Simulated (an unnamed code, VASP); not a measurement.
**Cross-check of CaF2 (Fluorite) between VASP and the unnamed code**

One calculation is typed for both programs; each brings its own data sets and cutoff. How far apart do they land? The cell is taken from a series of VASP runs on this material, whose earlier steps may have relaxed, scaled or displaced it; both programs get it as it stands.

Main program and level: unnamed code; plane waves, with VASP 6.6.1 beside it; relaxation of cell and atoms at LDA.

## Step 1: The starting structure

The structure is cubic, space group Fm-3m (No. 225). Conventional cell: a = 5.338 Å, b = 5.338 Å, c = 5.338 Å, α = 90.00°, β = 90.00°, γ = 90.00°. Nearest to Ca lie 8 F at 2.31 Å. F has 4 Ca at 2.31 Å nearest. Farther neighbours and most contacts between anions are not listed.

Structure file:

```xyz
3
Lattice="0.0000 2.6689 2.6689 2.6689 0.0000 2.6689 2.6689 2.6689 0.0000" Properties=species:S:1:pos:R:3 pbc="T T T"
Ca    0.0000    0.0000    0.0000
F     4.0033    4.0033    4.0033
F     1.3344    1.3344    1.3344
```

## Step 2: VASP: relaxation of cell and atoms, LDA

The relaxed volume is the usual yardstick between codes: its relative difference is about their pressure difference at one cell divided by the bulk modulus.

Lines of VASP's logs that name or quote its potential files are left out.

INCAR

```
SYSTEM = CaF2
PREC = Accurate
ENCUT = 520
EDIFF = 1E-06
NELM = 100
ISMEAR = 0
SIGMA = 0.03
LREAL = .FALSE.
ALGO = Normal
GGA = CA
NBANDS = 18
LORBIT = 11
LWAVE = .FALSE.
LCHARG = .FALSE.
KPAR = 4
IBRION = 2
NSW = 50
ISIF = 3
EDIFFG = -0.01
```

POSCAR

```
CaF2
1.0
    0.0000000000      2.6688892325      2.6688892325
    2.6688892325      0.0000000000      2.6688892325
    2.6688892325      2.6688892325      0.0000000000
Ca F
1 2
Direct
    0.0000000000      0.0000000000      0.0000000000
    0.7500000000      0.7500000000      0.7500000000
    0.2500000000      0.2500000000      0.2500000000
```

KPOINTS

```
Automatic mesh
0
Gamma
8 8 8
0 0 0
```

PAW data sets: Ca_sv and F (LDA family, release 64).

Launch:

```
mpirun -np 4 vasp_std
```

Numbers of over 12 decimals in the logs are rounded to 6 here.

What it wrote:

```text
[banner, memory and clock lines left out]
running    4 mpi-ranks, on    1 nodes
 distrk:  each k-point on    1 cores,    4 groups
 distr:  one band on    1 cores,    1 groups

 POSCAR found type information on POSCAR CaF
 POSCAR found :  2 types and       3 ions
 LDA part: xc-table for (Slater(with rela. corr.)+CA(PZ))
 , standard interpolation
 POSCAR, INCAR and KPOINTS ok, starting setup
 FFT: planning ... GRIDC
 FFT: planning ... GRID_SOFT
 FFT: planning ... GRID
 WAVECAR not read
 entering main loop
       N       E                     dE             d eps       ncg     rms          rms(c)
DAV:   1     0.213587599286E+03    0.21359E+03   -0.13876E+04  1044   0.137E+03
DAV:   2    -0.100876920792E+02   -0.22368E+03   -0.21844E+03  1308   0.368E+02
DAV:   3    -0.199001218618E+02   -0.98124E+01   -0.97850E+01  1112   0.823E+01
DAV:   4    -0.202834580693E+02   -0.38334E+00   -0.38292E+00  1736   0.123E+01
DAV:   5    -0.202873537433E+02   -0.38957E-02   -0.38954E-02  1146   0.133E+00    0.770E+00
DAV:   6    -0.190688197472E+02    0.12185E+01   -0.53219E+00  1070   0.164E+01    0.303E+00
DAV:   7    -0.190270489663E+02    0.41771E-01   -0.15726E-01  1232   0.373E+00    0.165E+00
DAV:   8    -0.190068003293E+02    0.20249E-01   -0.30676E-02  1276   0.195E+00    0.169E-01
DAV:   9    -0.190072126520E+02   -0.41232E-03   -0.42887E-03  1416   0.506E-01    0.112E-01
DAV:  10    -0.190073576711E+02   -0.14502E-03   -0.40022E-04  1178   0.169E-01    0.217E-02
DAV:  11    -0.190073637040E+02   -0.60329E-05   -0.24718E-05  1182   0.522E-02    0.977E-03
DAV:  12    -0.190073629392E+02    0.76479E-06   -0.93023E-06  1660   0.283E-02
   1 F= -.19007363E+02 E0= -.19007363E+02  d E =-.190074E+02
 curvature:   0.00 expect dE= 0.000E+00 dE for cont linesearch  0.000E+00
 trial: gam= 0.00000 g(F)=  0.390E-47 g(S)=  0.129E-04 ort = 0.000E+00 (trialstep = 0.100E+01)
 search vector abs. value=  0.129E-04
 reached required accuracy - stopping structural energy minimisation
```

From OUTCAR (step 2):

```text
ion  position               nearest neighbor table
   1  0.000  0.000  0.000-   2 2.31   2 2.31   2 2.31   2 2.31   3 2.31   3 2.31   3 2.31   3 2.31

  LATTYP: Found a face centered cubic cell.
 ALAT       =     5.3377784650

 Subroutine GETGRP returns: Found 48 space group operations
 (whereof 48 operations were pure point group operations)

The static configuration has the point symmetry O_h .

 Found     29 irreducible k-points:

   k-points           NKPTS =     29   k-points in BZ     NKDIM =     29   number of bands    NBANDS=     18

   dimension x,y,z NGX =    28 NGY =   28 NGZ =   28
   dimension x,y,z NGXF=    56 NGYF=   56 NGZF=   56

   ENCUT  =  520.0 eV  38.22 Ry    6.18 a.u.   7.02  7.02  7.02*2*pi/ulx,y,z

   NELECT =      24.0000    total number of electrons

 k-points in reciprocal lattice and weights: Automatic mesh
   0.00000000  0.00000000  0.00000000       0.002
   0.12500000  0.00000000  0.00000000       0.016
   0.25000000  0.00000000  0.00000000       0.016
   0.37500000  0.00000000  0.00000000       0.016
   0.50000000  0.00000000  0.00000000       0.008
   0.12500000  0.12500000  0.00000000       0.012
   0.25000000  0.12500000  0.00000000       0.047
   0.37500000  0.12500000  0.00000000       0.047
   0.50000000  0.12500000  0.00000000       0.047
[...]
-0.37500000  0.50000000  0.12500000       0.023
  -0.25000000  0.50000000  0.25000000       0.012

 average (electrostatic) potential at core
       1 -44.9618       2 -76.5062       3 -76.5062

 E-fermi :  -0.7343

 k-point     1 :       0.0000    0.0000    0.0000
  band No.  band energies     occupation
    ...
      8      -3.3710      2.00000
      9      -3.3710      2.00000
     10      -1.2394      2.00000
     11      -1.2394      2.00000
     12      -1.2394      2.00000
     13       6.3469      0.00000
     14       8.3140      0.00000
     15       8.3140      0.00000
     16      10.7791      0.00000
     17      10.7791      0.00000
    ...

 k-point     2 :       0.1250    0.0000    0.0000
  band No.  band energies     occupation
    ...
      8      -3.2896      2.00000
      9      -3.2142      2.00000
     10      -1.4444      2.00000
     11      -1.3205      2.00000
     12      -1.3205      2.00000
     13       6.7650      0.00000
     14       8.3555      0.00000
     15       8.3555      0.00000
     16      10.6069      0.00000
     17      10.7287      0.00000
    ...

 k-point     3 :       0.2500    0.0000    0.0000
  band No.  band energies     occupation
    ...
      8      -3.0788      2.00000
      9      -2.8447      2.00000
     10      -1.8701      2.00000
     11      -1.5230      2.00000
     12      -1.5230      2.00000
     13       7.6884      0.00000
     14       8.4520      0.00000
     15       8.4520      0.00000
     16      10.3251      0.00000
     17      10.6094      0.00000
    ...

  Total       -0.0163224     -0.0163224     -0.0163224     -0.0000000     -0.0000000     -0.0000000
  in kB       -0.6878167     -0.6878167     -0.6878167     -0.0000000     -0.0000000     -0.0000000
  external PRESSURE =      -0.6878167 kB  Pullay stress =       0.0000000 kB

  energy-cutoff  :      520.00
  volume of cell :       38.02
      direct lattice vectors                 reciprocal lattice vectors
     0.000000000  2.668889233  2.668889233    -0.187343856  0.187343856  0.187343856
     2.668889233  0.000000000  2.668889233     0.187343856 -0.187343856  0.187343856
     2.668889233  2.668889233  0.000000000     0.187343856  0.187343856 -0.187343856

 POSITION                                       TOTAL-FORCE (eV/Angst)
 -----------------------------------------------------------------------------------
      0.00000      0.00000      0.00000         0.000000      0.000000     -0.000000
      4.00333      4.00333      4.00333         0.000000      0.000000     -0.000000
      1.33444      1.33444      1.33444        -0.000000     -0.000000      0.000000
 -----------------------------------------------------------------------------------
    total drift:                                0.000000      0.000000      0.000000

  FREE ENERGIE OF THE ION-ELECTRON SYSTEM (eV)
  ---------------------------------------------------
  free  energy   TOTEN  =       -19.0073629392 eV

  energy  without entropy=      -19.0073629392  energy(sigma->0) =      -19.00736294

 reached required accuracy - stopping structural energy minimisation

 total charge
# of ion       s       p       d       tot
------------------------------------------
    1        2.026   5.873   0.258   8.157
    2        1.725   4.376   0.000   6.101
    3        1.725   4.376   0.000   6.101
--------------------------------------------------
tot          5.477  14.625   0.258  20.360

[... 3 further parts left out ...]
```

## Step 3: unnamed code: relaxation of cell and atoms, LDA

The unnamed code runs on its default PAW (the set named soft_2) files.

The same cell, functional (in two slightly different forms), mesh and smearing now go to the unnamed code, which takes its cutoff from its data sets.

input.yaml

```yaml
crystal:
  lattice:
    - [0.0, 2.6688892325, 2.6688892325]
    - [2.6688892325, 0.0, 2.6688892325]
    - [2.6688892325, 2.6688892325, 0.0]
  atoms:
    - { symbol: Ca, position: [0.0, 0.0, 0.0] }
    - { symbol: F, position: [0.75, 0.75, 0.75] }
    - { symbol: F, position: [0.25, 0.25, 0.25] }
hamiltonian:
  xc: lda
  pseudopotentials: { kind: paw }
kpoints:
  mp_grid: { grid: [8, 8, 8] }
scf:
  occupations: { method: gaussian, width: 0.03 }
relax:
  f_tol: 0.01
  max_steps: 60
  cell: { stress_tol: 0.05 }
output:
  forces: true
  stress: true
  write_density: true
  write_potential: true
  elf: true
  volumetric_format: npy
```

Launch:

```
dft run input.yaml --threads 4 --pin off --max-ram 9216MiB --backend cpu --events-out ev --progress --plain --runs-dir out
```

What it wrote:

```text
Engine: dft, aarch64-unknown-linux-gnu
Pseudopotentials: kind: paw
Pseudopotential: Ca, paw, valence charge 10, recommended cutoff 420 eV (normal), Ca.paw
Pseudopotential: F, paw, valence charge 7, recommended cutoff 420 eV (normal), F.paw
Functional definition: SPW92
  exchange = slater_x
  correlation = pw_c
Crystal: 3 atoms, lattice volume = 38.021 Å³
Basis set: ecut = 420 eV, 725 PW (Γ)
Bands: 16, of which v1, the nominal top of the filled ones, is band 12 counted from 1 (11 counted from 0)
Symmetry: 48 space group operations
Space group: Fm-3m (ITA 225), of the structure as read, at distance tolerance 3.4e-5 Å
k-points: 29 of 512
Non-local potential: Ca, projectors of the file, l = 0: 3, l = 1: 2, l = 2: 2
Non-local potential: F, projectors of the file, l = 0: 2, l = 1: 2, l = 2: 1
PAW form: soft (Blöchl's): semilocal exchange-correlation on the pseudo side does not see the compensation charge
PAW frozen core: Ca, regenerated for the run's functional, and the local potential with it (the file was generated under x = pbe(κ = 0.804, μ = 0.219515), c = pbe(β = 0.066725))
PAW frozen core: F, regenerated for the run's functional, and the local potential with it (the file was generated under x = pbe(κ = 0.804, μ = 0.219515), c = pbe(β = 0.066725))
PAW one-centre angular grid: Ca, 110 points (default); XC on 64 Gauss nodes
PAW one-centre angular grid: F, 110 points (default); XC on 64 Gauss nodes
Initial density: superposition of atomic densities (neutral atoms: chi_scale 0, normalization atom), corrected by the library's trained network
Initial wavefunctions: pseudopotential atomic-orbital guess
Functional: x = slater, c = lda
SCF iter   1: F=—  HF=-3366.688116 eV  |F-HF|=—  |Δ(HF+E_count)|=         —  Δρ=1.96e-2  dr2=1.04e-1  ethr=1.77e-3  ⟨swp⟩=6.4  Hψ=2845  notcnv=0
preconditioner: auto → none  [insulator: Δε(μ)=7.065 eV  Ē_g=18.348 eV  σ=0.030 eV  W_gap=1.00  n_scr=14 (ndim 8)  ℏωp=28.2 eV  f_vac=0.104  D(μ)=0.00/eV (n_scr^D=0)  ε∞_Penn≈3.4]
SCF iter   2: F=—  HF=-3366.661625 eV  |F-HF|=—  |Δ(HF+E_count)|=   2.65e-2  Δρ=1.02e-2  dr2=1.87e-2  ethr=4.32e-4  ⟨swp⟩=2.0  Hψ=1100  notcnv=0
SCF iter   3: F=—  HF=-3366.655574 eV  |F-HF|=—  |Δ(HF+E_count)|=   6.05e-3  Δρ=2.03e-3  dr2=7.96e-4  ethr=7.81e-5  ⟨swp⟩=2.0  Hψ=782  notcnv=0
SCF iter   4: F=—  HF=-3366.655335 eV  |F-HF|=—  |Δ(HF+E_count)|=   2.39e-4  Δρ=4.81e-4  dr2=2.38e-5  ethr=3.32e-6  ⟨swp⟩=2.5  Hψ=788  notcnv=0
SCF iter   5: F=—  HF=-3366.655326 eV  |F-HF|=—  |Δ(HF+E_count)|=   8.66e-6  Δρ=3.34e-5  dr2=1.67e-7  ethr=9.92e-8  ⟨swp⟩=2.3  Hψ=702  notcnv=0
SCF iter   6: F=-3366.655326 eV  HF=-3366.655326 eV  |F-HF|=2.17e-9  |Δ(HF+E_count)|=   5.38e-9  Δρ=3.33e-6  dr2=2.81e-9  ethr=4.17e-10  ⟨swp⟩=7.8  Hψ=2520  notcnv=0
SCF 1 converged in 6 iterations: F = -3366.655326 eV  dr2 = 2.81e-9
  greatest PAW one-centre occupation: 0.996 electrons in one spin orbital (limit 2), on the Ca atom at site 0 (counted from 0), in its partial waves of l = 0
relax step   1: F+E_penalty+E_count = -3366.65532613 eV  Δ(F+E_penalty+E_count) = +0.000e0 eV  max|allowed force component| = 6.939e-18 eV/Å  Δτ_max = 0.0000 Å  P = -0.666 GPa  Ω = 38.021 Å³  (6 SCF iters, dr2 threshold 1.00e-7 eV, accepted)
[...]
relax step   2: F+E_penalty+E_count = -3366.65687127 eV  Δ(F+E_penalty+E_count) = -1.545e-3 eV  max|allowed force component| = 1.696e-17 eV/Å  Δτ_max = 0.0000 Å  P = -0.101 GPa  Ω = 37.825 Å³  energy of the carried Pulay correction = +1.076e-3 eV  (4 SCF iters, dr2 threshold 3.00e-7 eV, accepted)
[...]
relax step   3: F+E_penalty+E_count = -3366.65707482 eV  Δ(F+E_penalty+E_count) = -2.036e-4 eV  max|allowed force component| = 2.159e-17 eV/Å  Δτ_max = 0.0000 Å  P = +0.002 GPa  Ω = 37.790 Å³  energy of the carried Pulay correction = +1.269e-3 eV  (4 SCF iters, dr2 threshold 2.57e-8 eV, accepted)
[...]
relax step   4: F+E_penalty+E_count = -3366.65595694 eV  Δ(F+E_penalty+E_count) = +1.118e-3 eV  max|allowed force component| = 2.621e-17 eV/Å  Δτ_max = 0.0000 Å  P = -0.060 GPa  Ω = 37.790 Å³  stress off target by 6.02e-2 GPa  SCF on the basis re-selected at this cell (its energy is not comparable with the rows above)  (5 SCF iters)
[...]
relax step   5: F+E_penalty+E_count = -3366.65607270 eV  Δ(F+E_penalty+E_count) = -1.158e-4 eV  max|allowed force component| = 2.621e-17 eV/Å  Δτ_max = 0.0000 Å  P = -0.003 GPa  Ω = 37.770 Å³  energy of the carried Pulay correction = +1.118e-4 eV  (4 SCF iters, dr2 threshold 9.07e-9 eV, accepted)
[...]
relax step   6: F+E_penalty+E_count = -3366.65607270 eV  Δ(F+E_penalty+E_count) = -2.560e-10 eV  max|allowed force component| = 2.621e-17 eV/Å  Δτ_max = 0.0000 Å  P = -0.005 GPa  Ω = 37.770 Å³  stress off target by 5.14e-3 GPa  SCF on the basis re-selected at this cell (its energy is not comparable with the rows above)  (5 SCF iters)
basis re-selected at this cell: Δ(F+E_penalty+E_count) = -2.560e-10 eV, ΔP = -0.002 GPa vs the last step (what re-selecting the basis moved, of the pressure what is left beyond the Pulay correction that the steps carried, after the strain that the cell walked since its last selection, with what the two solves' SCF thresholds leave and, on support functions, any second-order correction that the steps lacked; it is no  [...]
SCF converged after 5 iterations
Free energy (F): -3366.656073 eV
Harris-Foulkes:  -3366.656073 eV  (|F-HF|=5.00e-12)
Internal energy: -3366.656073 eV  (E = F + TS)
E sigma→0 (E₀):  -3366.656073 eV
Fermi energy:    7.344724 eV
--- Per-component energies (eV) ---
  E_band       = -173.913325
  E_kinetic    = 691.832896
  E_local      = -1725.576206  (includes V_loc(G=0)·N_el)
  E_nonlocal   = 218.438276
  E_hartree    = 608.372461
  E_xc         = -293.504381
  E_vxc        = -374.962395  (∫ρ·V_xc dr)
  E_paw        = -1191.637564  (= ΣΔE_a)
  E_vpaw       = -200.394942  (= ΣTr[D̂ρ^β])
  E_aug_tail   = 0.004083  (compensation charges beyond the density's cutoff)
  E_ewald      = -1675.095307
  E_core_change = 0.509669  (= ΣΔE_core)
  E_smearing   = -0.000000  (= −TS)
  E_closure    = 0.000000  (closes the sum)
  Σ components = -3366.656073   (vs F -3366.656073, Δ=0.00e0)
--- Forces (eV/Å), atoms counted from 1 ---
  atom   1  Ca     0.00000000    -0.00000000     0.00000000
  atom   2  F      0.00000000    -0.00000000    -0.00000000
  atom   3  F     -0.00000000     0.00000000     0.00000000
  max |Σ_I F_I| component: 9.25e-18 eV/Å
--- Stress (GPa, compression-positive) ---
       -0.005138      -0.000000      -0.000000
       -0.000000      -0.005138      -0.000000
       -0.000000      -0.000000      -0.005138
  P = ⅓ Tr σ = -0.0051 GPa (-0.051 kbar)
--- Band table (eV; the first three rows and the last of 29) ---
  k-point 0: bands = [... 8 lower, 1.2407, 3.3831, 3.3831, 3.3831, 11.0353, 12.9775, 12.9775, 15.4571]
  k-point 1: bands = [... 8 lower, 1.3986, 3.1779, 3.3010, 3.3010, 11.4535, 13.0192, 13.0192, 15.2851]
  k-point 2: bands = [... 8 lower, 1.7693, 2.7511, 3.0975, 3.0975, 12.3750, 13.1162, 13.1162, 15.0034]
  k-point 28: bands = [... 8 lower, 2.5117, 2.5117, 3.3305, 3.5510, 12.0941, 13.6735, 13.9753, 13.9753]
--- Relaxed structure (4 steps of the walk, 4 accepted, 2 SCFs on fresh bases) ---
  F+E_penalty+E_count = -3366.65607270 eV   max|allowed force component| = 2.621e-17 eV/Å   (the final SCF, on the basis selected at the relaxed cell)
  cell:  # Å, volume = 37.7700 Å³
    - [0, 2.663006, 2.663006]
    - [2.663006, 0, 2.663006]
    - [2.663006, 2.663006, 0]
  atoms:
    - { symbol: Ca, position: [0, 0, 0] }
    - { symbol: F, position: [0.750000, 0.750000, 0.750000] }
    - { symbol: F, position: [0.25, 0.25, 0.25] }
```

It took 3 s on 4 threads of Arm Neoverse V1, shared host; peak memory 0.31 GiB.

## Step 4: Side by side

Known differences besides the potentials themselves: the two LDA forms differ slightly; both relaxations stop at a tolerance, which leaves soft axes loose, and VASP keeps its plane-wave basis; the cutoff is 420 eV in the unnamed code and 520 eV in VASP; VASP's log shows a relativistic correction to its local exchange, the unnamed code's none; the unnamed code adds a Pulay correction to the stress that steers its cell, VASP none. Total energies have different zeros and are not compared.

The two programs side by side:

```tsv
quantity	unnamed code	VASP	difference
volume (Å³)	37.77	38.02	-0.66 %
edge a after relaxation, in the typed setting (Å)	3.766	3.774	-0.22 %
```

The walks stopped with -0.01 GPa left in the unnamed code and -0.07 GPa in VASP; each walk ends within a tolerance, so the volume difference is uncertain by about these residues over the bulk modulus, most in soft cells.

## Step 5: Results

```
difference in volume (relaxation of cell and atoms, LDA) : -0.66 %
```

What this shows: The difference in volume is -0.66 % (relaxation of cell and atoms, LDA), within the 1.2 % picked in this series as the mark of a large difference, as far as the stopping tolerances let one tell. Such differences can come from data sets, numerical settings and the points named under the comparisons, not from the functional's error against experiment.

[Lines on the potential files, build, host, timing and source positions are cut from VASP's logs without a mark.]

[Logs are printed without paths, hosts, clocks, repeated set-up lines and the standing remarks that a program may print on its own settings, such as how far it seeks lower states.]

[Hosts, paths, dates, database ids (printed as entryN), source tags and the programs' standing remarks are cut or masked in the printed files.]
